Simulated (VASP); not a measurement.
Mg4Rh5, 9 atoms in the cell. The cell holds a slab with vacuum, 9 atoms: a = 3.099 Å, b = 3.099 Å, c = 27.397 Å, α = 90.00°, β = 90.00°, γ = 90.00°. 

```yaml
Program: VASP 6.6.1
Task: relaxation of the atoms
Functional: RPBE
Dispersion: D4
Potentials_or_basis: VASP PAW PBE potentials, release 64 (Rh_pv, Mg)
Cutoff: 520 eV
k_mesh: 7 × 7 × 1
Occupations: fermi-dirac, width 0.05 eV
Spin: no spin polarisation
Dipole_correction: yes
Atoms_held_fixed_from_0: "[0, 5, 1, 6]"
Further_INCAR_settings: ALGO = Normal; EDIFF = 1e-06; IBRION = 2; EDIFFG = -0.02; NSW = 60
```

Potentials or basis: VASP PAW PBE potentials, release 64 (Rh_pv, Mg).

Command:

```bash
$ cat potpaw_PBE.64/Rh_pv/POTCAR potpaw_PBE.64/Mg/POTCAR > POTCAR
$ mpirun -np 1 vasp_std > vasp.out
```

Hardware: 1 thread of Intel(R) Xeon(R) Platinum 8375C CPU @ 2.90GHz (Ice Lake), on a shared host.

**Question.** Estimate the wall time of this run.

**Answer.** Wall time 29 min on 1 thread of Intel(R) Xeon(R) Platinum 8375C CPU @ 2.90GHz (Ice Lake), on a shared host, peak memory 0.4 GiB. Counts: scf iterations 228, k points 10, ion steps 18.
